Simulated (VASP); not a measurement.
# ZrTi2 (P6/mmm) in VASP: a series of runs

The runs below take ZrTi2 through single point, with r2SCAN.

All numbers are computed with VASP 6.6.1; they aren't measurements. Logs are shortened: lines on timing, memory, paths and dates and some standing lists are left out, and cuts for length are marked.

### 1 The cell of the first run

Symmetry: P6/mmm, No. 191, hexagonal system. Conventional cell: a = 4.724 Å, b = 4.724 Å, c = 3.003 Å, α = 90.00°, β = 90.00°, γ = 120.00°. Zr (site symmetry 6/mmm) has 2 Zr at 3.00 Å and 12 Ti at 3.11 Å within 4.0 Å. Within 3.6 Å of Ti (site symmetry -6m2) lie 5 Ti at 2.73 to 3.00 Å and 6 Zr at 3.11 Å.

### 2 Single point, r2SCAN

POSCAR reads:

```
ZrTi2
1.0
    4.7244142807      0.0000000000      0.0000000000
   -2.3622071403      4.0914627851      0.0000000000
    0.0000000000      0.0000000000      3.0034453200
Zr Ti
1 2
Direct
    0.0000000000      0.0000000000      0.0000000000
    0.6666666667      0.3333333333      0.5000000000
    0.3333333333      0.6666666667      0.5000000000
```

INCAR.step1 reads:

```
SYSTEM = ZrTi2
  ALGO = Normal
  EDIFF = 1E-4
  ENCUT = 520
  GGA = PE
  ISMEAR = 0
  LASPH = .TRUE.
  LCHARG = .FALSE.
  LREAL = .FALSE.
  LWAVE = .TRUE.
  NBANDS = 25
  NELM = 60
  PREC = Accurate
  SIGMA = 0.1
```

INCAR.step2 reads:

```
SYSTEM = ZrTi2
  ALGO = Normal
  EDIFF = 1E-7
  ENCUT = 520
  ISIF = 2
  ISMEAR = 0
  ISTART = 1
  LASPH = .TRUE.
  LCHARG = .FALSE.
  LMIXTAU = .TRUE.
  LREAL = .FALSE.
  LWAVE = .FALSE.
  METAGGA = R2SCAN
  NBANDS = 25
  NELM = 60
  PREC = Accurate
  SIGMA = 0.1
```

KPOINTS reads:

```
k-points
0
G
  3 3 1
  0 0 0
```

Potentials or basis: VASP PAW PBE potentials, release 64 (Zr_sv, Ti_sv).

Started as:

```console
> cat potpaw_PBE.64/Zr_sv/POTCAR potpaw_PBE.64/Ti_sv/POTCAR > POTCAR
> cp INCAR.step1 INCAR
> mpirun -np 1 vasp_std > vasp.out
> cp INCAR.step2 INCAR
> mpirun -np 1 vasp_std > vasp.out
```

OUTCAR:

```text
SYSTEM = ZrTi2
   EDIFF = 1E-7
   ENCUT = 520
   ISIF = 2
   ISMEAR = 0
   ISTART = 1
   LASPH = .TRUE.
   LREAL = .FALSE.
   METAGGA = R2SCAN
   NELM = 60
   PREC = Accurate

 ion  position               nearest neighbor table
   1  0.000  0.000  0.000-   2 3.11   3 3.11   2 3.11   3 3.11   3 3.11   3 3.11   2 3.11   2 3.11
                             2 3.11   2 3.11   3 3.11   3 3.11
   2  0.667  0.333  0.500-   3 2.73   3 2.73   3 2.73   1 3.11   1 3.11   1 3.11   1 3.11   1 3.11
                             1 3.11
   3  0.333  0.667  0.500-   2 2.73   2 2.73   2 2.73   1 3.11   1 3.11   1 3.11   1 3.11   1 3.11
                             1 3.11

  LATTYP: Found a hexagonal cell.
 ALAT       =     4.7244142807
 C/A-ratio  =     0.6357286092

  Lattice vectors:

 A1 = (   4.7244142807,   0.0000000000,   0.0000000000)
 A2 = (  -2.3622071403,   4.0914627851,   0.0000000000)
 A3 = (   0.0000000000,   0.0000000000,   3.0034453200)

Analysis of symmetry for initial positions (statically):
=====================================================================
 Subroutine PRICEL returns:
 Original cell was already a primitive cell.

 Routine SETGRP: Setting up the symmetry group for a
 hexagonal supercell.

 Subroutine GETGRP returns: Found 24 space group operations
 (whereof 24 operations were pure point group operations)
 out of a pool of 24 trial point group operations.

The static configuration has the point symmetry D_6h.

Analysis of symmetry for dynamics (positions and initial velocities):
=====================================================================
 Subroutine PRICEL returns:
 Original cell was already a primitive cell.

 Routine SETGRP: Setting up the symmetry group for a
 hexagonal supercell.

 Subroutine GETGRP returns: Found 24 space group operations
 (whereof 24 operations were pure point group operations)
 out of a pool of 24 trial point group operations.

The dynamic configuration has the point symmetry D_6h.

 Subroutine INISYM returns: Found 24 space group operations
 (whereof 24 operations are pure point group operations),
 and found     1 'primitive' translations

----------------------------------------------------------------------------------------

                                     Primitive cell

  volume of cell :      58.0559

  direct lattice vectors                    reciprocal lattice vectors
     4.724414281  0.000000000  0.000000000     0.211666450  0.122205682  0.000000000
    -2.362207140  4.091462785  0.000000000     0.000000000  0.244411364  0.000000000
     0.000000000  0.000000000  3.003445320     0.000000000  0.000000000  0.332950959

  length of vectors
     4.724414281  4.724414281  3.003445320     0.244411364  0.244411364  0.332950959

  position of ions in fractional coordinates (direct lattice)
     0.000000000  0.000000000  0.000000000
     0.666666667  0.333333333  0.500000000
     0.333333333  0.666666667  0.500000000

  ion indices of the primitive-cell ions
   primitive index   ion index
                 1           1
                 2           2
                 3           3

----------------------------------------------------------------------------------------

 KPOINTS: k-points

Automatic generation of k-mesh.
 Grid dimensions read from file:
 generate k-points for:    3    3    1

 Generating k-lattice:

  Cartesian coordinates                     Fractional coordinates (reciprocal lattice)
     0.070555483  0.040735227  0.000000000     0.333333333  0.000000000  0.000000000
     0.000000000  0.081470455  0.000000000     0.000000000  0.333333333  0.000000000
     0.000000000  0.000000000  0.332950959     0.000000000  0.000000000  1.000000000

  Length of vectors
     0.081470455  0.081470455  0.332950959

  Shift w.r.t. Gamma in fractional coordinates (k-lattice)
     0.000000000  0.000000000  0.000000000

 Subroutine IBZKPT returns following result:
 ===========================================

 Found      3 irreducible k-points:

 Following reciprocal coordinates:
            Coordinates               Weight
  0.000000  0.000000  0.000000      1.000000
  0.333333  0.000000  0.000000      6.000000
  0.333333  0.333333  0.000000      2.000000
   k-points           NKPTS =      3   k-points in BZ     NKDIM =      3   number of bands    NBANDS=     25
   number of dos      NEDOS =    301   number of ions     NIONS =      3
   total plane-waves  NPLWV =  31104
   dimension x,y,z NGX =    36 NGY =   36 NGZ =   24
   dimension x,y,z NGXF=    72 NGYF=   72 NGZF=   48
   ions per type =               1   2
   NGX,Y,Z   is equivalent  to a cutoff of  12.67, 12.67, 13.28 a.u.
   NGXF,Y,Z  is equivalent  to a cutoff of  25.34, 25.34, 26.57 a.u.
 SYSTEM =  ZrTi2
   PREC   = accura    normal or accurate (medium, high low for compatibility)
   ISTART =      1    job   : 0-new  1-cont  2-samecut
   ICHARG =      0    charge: 1-file 2-atom 10-const
   ISPIN  =      1    spin polarized calculation?
   LNONCOLLINEAR =      F non collinear calculations
   LSORBIT =      F    spin-orbit coupling
   LASPH  =      T    aspherical Exc in radial PAW
   ENCUT  =  520.0 eV  38.22 Ry    6.18 a.u.   8.78  8.78  5.58*2*pi/ulx,y,z
   NELM   =     60;   NELMIN=  2; NELMDL=  0     # of ELM steps
   EDIFF  = 0.1E-06   stopping-criterion for ELM
   LREAL  =      F    real-space projection
   EDIFFG = 0.1E-05   stopping-criterion for IOM
   NSW    =      0    number of steps for IOM
   IBRION =     -1    ionic relax: 0-MD 1-quasi-New 2-CG
   NFREE  =      0    steps in history (QN), initial steepest desc. (CG)
   ISIF   =      2    stress and relaxation
   ISYM   =      2    0-nonsym 1-usesym 2-fastsym
   POTIM  = 0.5000    time-step for ionic-motion
   TEBEG  =    0.0;   TEEND  =   0.0 temperature during run
   PSTRESS=    0.0 pullay stress
   NELECT =      36.0000    total number of electrons
   NUPDOWN=      -1.0000    fix difference up-down
   EMIN   =  10.00;   EMAX   =-10.00  energy-range for DOS
   EFERMI =   0.00;   METHOD = LEGACY
   ISMEAR =     0;   SIGMA  =   0.10  broadening in eV -4-tet -1-fermi 0-gaus
   EFERMI_NEDOS =   21; number of points for ismear=-14 and -15
   IALGO  =     38    algorithm
   IMIX   =      4    mixing-type and parameters
     AMIX     =   0.40;   BMIX     =  1.00
     AMIX_MAG =   1.60;   BMIX_MAG =  1.00
  volume/ion in A,a.u.               =      19.35       130.59
  Fermi-wavevector in a.u.,A,eV,Ry     =   1.396026  2.638107 26.516246  1.948889
  Thomas-Fermi vector in A             =   2.519421
   LORBIT       =      0    0 simple, 1 ext, 2 COOP (PROOUT), +10 PAW based schemes
   METAGGA = R2SCAN    functional components
   LHFCALC =     F    Hartree Fock is set to
   AEXX    =    0.0000 exact exchange contribution
   IVDW    =     0    specifies the selected vdW correction
   LEPSILON=     F    determine dielectric tensor
   LRPA    =     F    only Hartree local field effects (RPA)
 non-spin polarized calculation
 Gauss-broadening in eV      SIGMA  =   0.10
  energy-cutoff  :      520.00
  volume of cell :       58.06
 maximum number of plane-waves:      1577
 NGX is ok and might be reduce to    36
   NGX = 17   NGY = 17   NGZ = 11

 number of electron      36.0000001 magnetization

 Free energy of the ion-electron system (eV)
  ---------------------------------------------------
  ext. energy  EPLUGINS =         0.00000000
  ---------------------------------------------------
  free energy    TOTEN  =       -49.60311228 eV

  energy without entropy =      -49.56085800  energy(sigma->0) =      -49.58198514

 E-fermi :   8.7439     XC(G=0): -12.1181

 val. band max:        8.7378827304   @ k =   0.3333   0.0000   0.0000
 cond. band min:       9.0650204508   @ k =   0.3333   0.3333   0.0000
 fundamental gap:      0.3271377204
 Fermi energy:         8.7438800249

 k-point     1 :       0.0000    0.0000    0.0000
  band No.  band energies     occupation
      1     -50.1572      2.00000
      2     -50.0193      2.00000
      3     -41.7270      2.00000
      4     -25.5892      2.00000
      5     -25.5892      2.00000
      6     -25.1577      2.00000
      7     -25.1486      2.00000
      8     -25.1486      2.00000
      9     -25.0590      2.00000
     10     -19.1751      2.00000
     11     -19.1751      2.00000
     12     -18.4205      2.00000
     13       2.2499      2.00000
     14       6.1309      2.00000
     15       7.4005      2.00000
     16       7.4005      2.00000
     17       8.2645      2.00000
     18       8.2645      2.00000
     19       8.6823      1.61586
     20       9.4494      0.00000
     21      10.1810      0.00000
     22      10.1810      0.00000
     23      10.7897      0.00000
     24      10.7897      0.00000
     25      11.1598      0.00000

 k-point     2 :       0.3333    0.0000    0.0000
  band No.  band energies     occupation
      1     -50.1281      2.00000
      2     -50.0486      2.00000
      3     -41.7277      2.00000
      4     -25.6277      2.00000
      5     -25.5195      2.00000
      6     -25.2152      2.00000
      7     -25.1364      2.00000
      8     -25.1101      2.00000
      9     -25.0796      2.00000
     10     -19.1929      2.00000
     11     -19.1729      2.00000
     12     -18.4223      2.00000
     13       3.5289      2.00000
     14       5.8473      2.00000
     15       6.0392      2.00000
     16       7.6453      2.00000
     17       7.8002      2.00000
     18       8.7379      1.06759
     19       9.1959      0.00000
     20       9.3412      0.00000
     21       9.3553      0.00000
     22      10.1089      0.00000
     23      10.5806      0.00000
     24      11.1880      0.00000
     25      11.7393      0.00000

 k-point     3 :       0.3333    0.3333    0.0000
  band No.  band energies     occupation
      1     -50.0884      2.00000
      2     -50.0884      2.00000
      3     -41.7281      2.00000
      4     -25.6490      2.00000
      5     -25.3732      2.00000
      6     -25.3732      2.00000
      7     -25.1078      2.00000
      8     -25.1078      2.00000
      9     -25.0770      2.00000
     10     -19.1856      2.00000
     11     -19.1856      2.00000
     12     -18.4232      2.00000
     13       5.0618      2.00000
     14       5.2064      2.00000
     15       5.2064      2.00000
     16       8.2634      2.00000
     17       8.4050      2.00000
     18       8.4050      2.00000
     19       8.5634      1.98929
     20       9.0650      0.00001
     21       9.0650      0.00001
     22      10.5036      0.00000
     23      10.6269      0.00000
     24      10.6269      0.00000
     25      12.2707      0.00000

------------------------ aborting loop because EDIFF is reached ----------------------------------------

  FORCE on cell =-STRESS in cart. coord.  units (eV):
  Direction    XX          YY          ZZ          XY          YZ          ZX
  --------------------------------------------------------------------------------------
  -------------------------------------------------------------------------------------
  Total       12.4329308     12.4329308    -10.3383657      0.0000000      0.0000000     -0.0000000
  in kB      343.1134872    343.1134872   -285.3094552      0.0000000      0.0000000     -0.0000000
  external PRESSURE =     133.6391731 kB  Pullay stress =       0.0000000 kB

 VOLUME and BASIS-vectors are now :
 -----------------------------------------------------------------------------
  energy-cutoff  :      520.00
  volume of cell :       58.06
      direct lattice vectors                 reciprocal lattice vectors
     4.724414281  0.000000000  0.000000000     0.211666450  0.122205682  0.000000000
    -2.362207140  4.091462785  0.000000000     0.000000000  0.244411364  0.000000000
     0.000000000  0.000000000  3.003445320     0.000000000  0.000000000  0.332950959

 POSITION                                       TOTAL-FORCE (eV/Angst)
 -----------------------------------------------------------------------------------
      0.00000      0.00000      0.00000        -0.000000      0.000000      0.000000
      2.36221      1.36382      1.50172        -0.000000      0.000000      0.000000
     -0.00000      2.72764      1.50172         0.000000     -0.000000     -0.000000
 -----------------------------------------------------------------------------------
    total drift:                                0.000000      0.000000     -0.000000

  FREE ENERGIE OF THE ION-ELECTRON SYSTEM (eV)
  ---------------------------------------------------
  free  energy   TOTEN  =       -49.6031122798 eV

  energy  without entropy=      -49.5608580015  energy(sigma->0) =      -49.58198514
```

It took 36 s on 1 thread of Intel Xeon Platinum 8375C at 2.90GHz (Ice Lake), shared host; peak memory 0.18 GiB.

What came out:

```yaml
Free_energy: -49.6031 eV
Pressure: 13.4 GPa
Band_gap_on_the_k_mesh: zero (bands 18 and 19 overlap by 0.17 eV)
```

Caveat: the k points lie up to 2.09 Å⁻¹ apart, too coarse for converged energies, forces and pressures; the PAW data sets were made with another functional, which shifts forces and pressure a little.

(Continued in part 2 of 2.)

The gap in the log of VASP goes by the Fermi energy; the results here count the filled bands.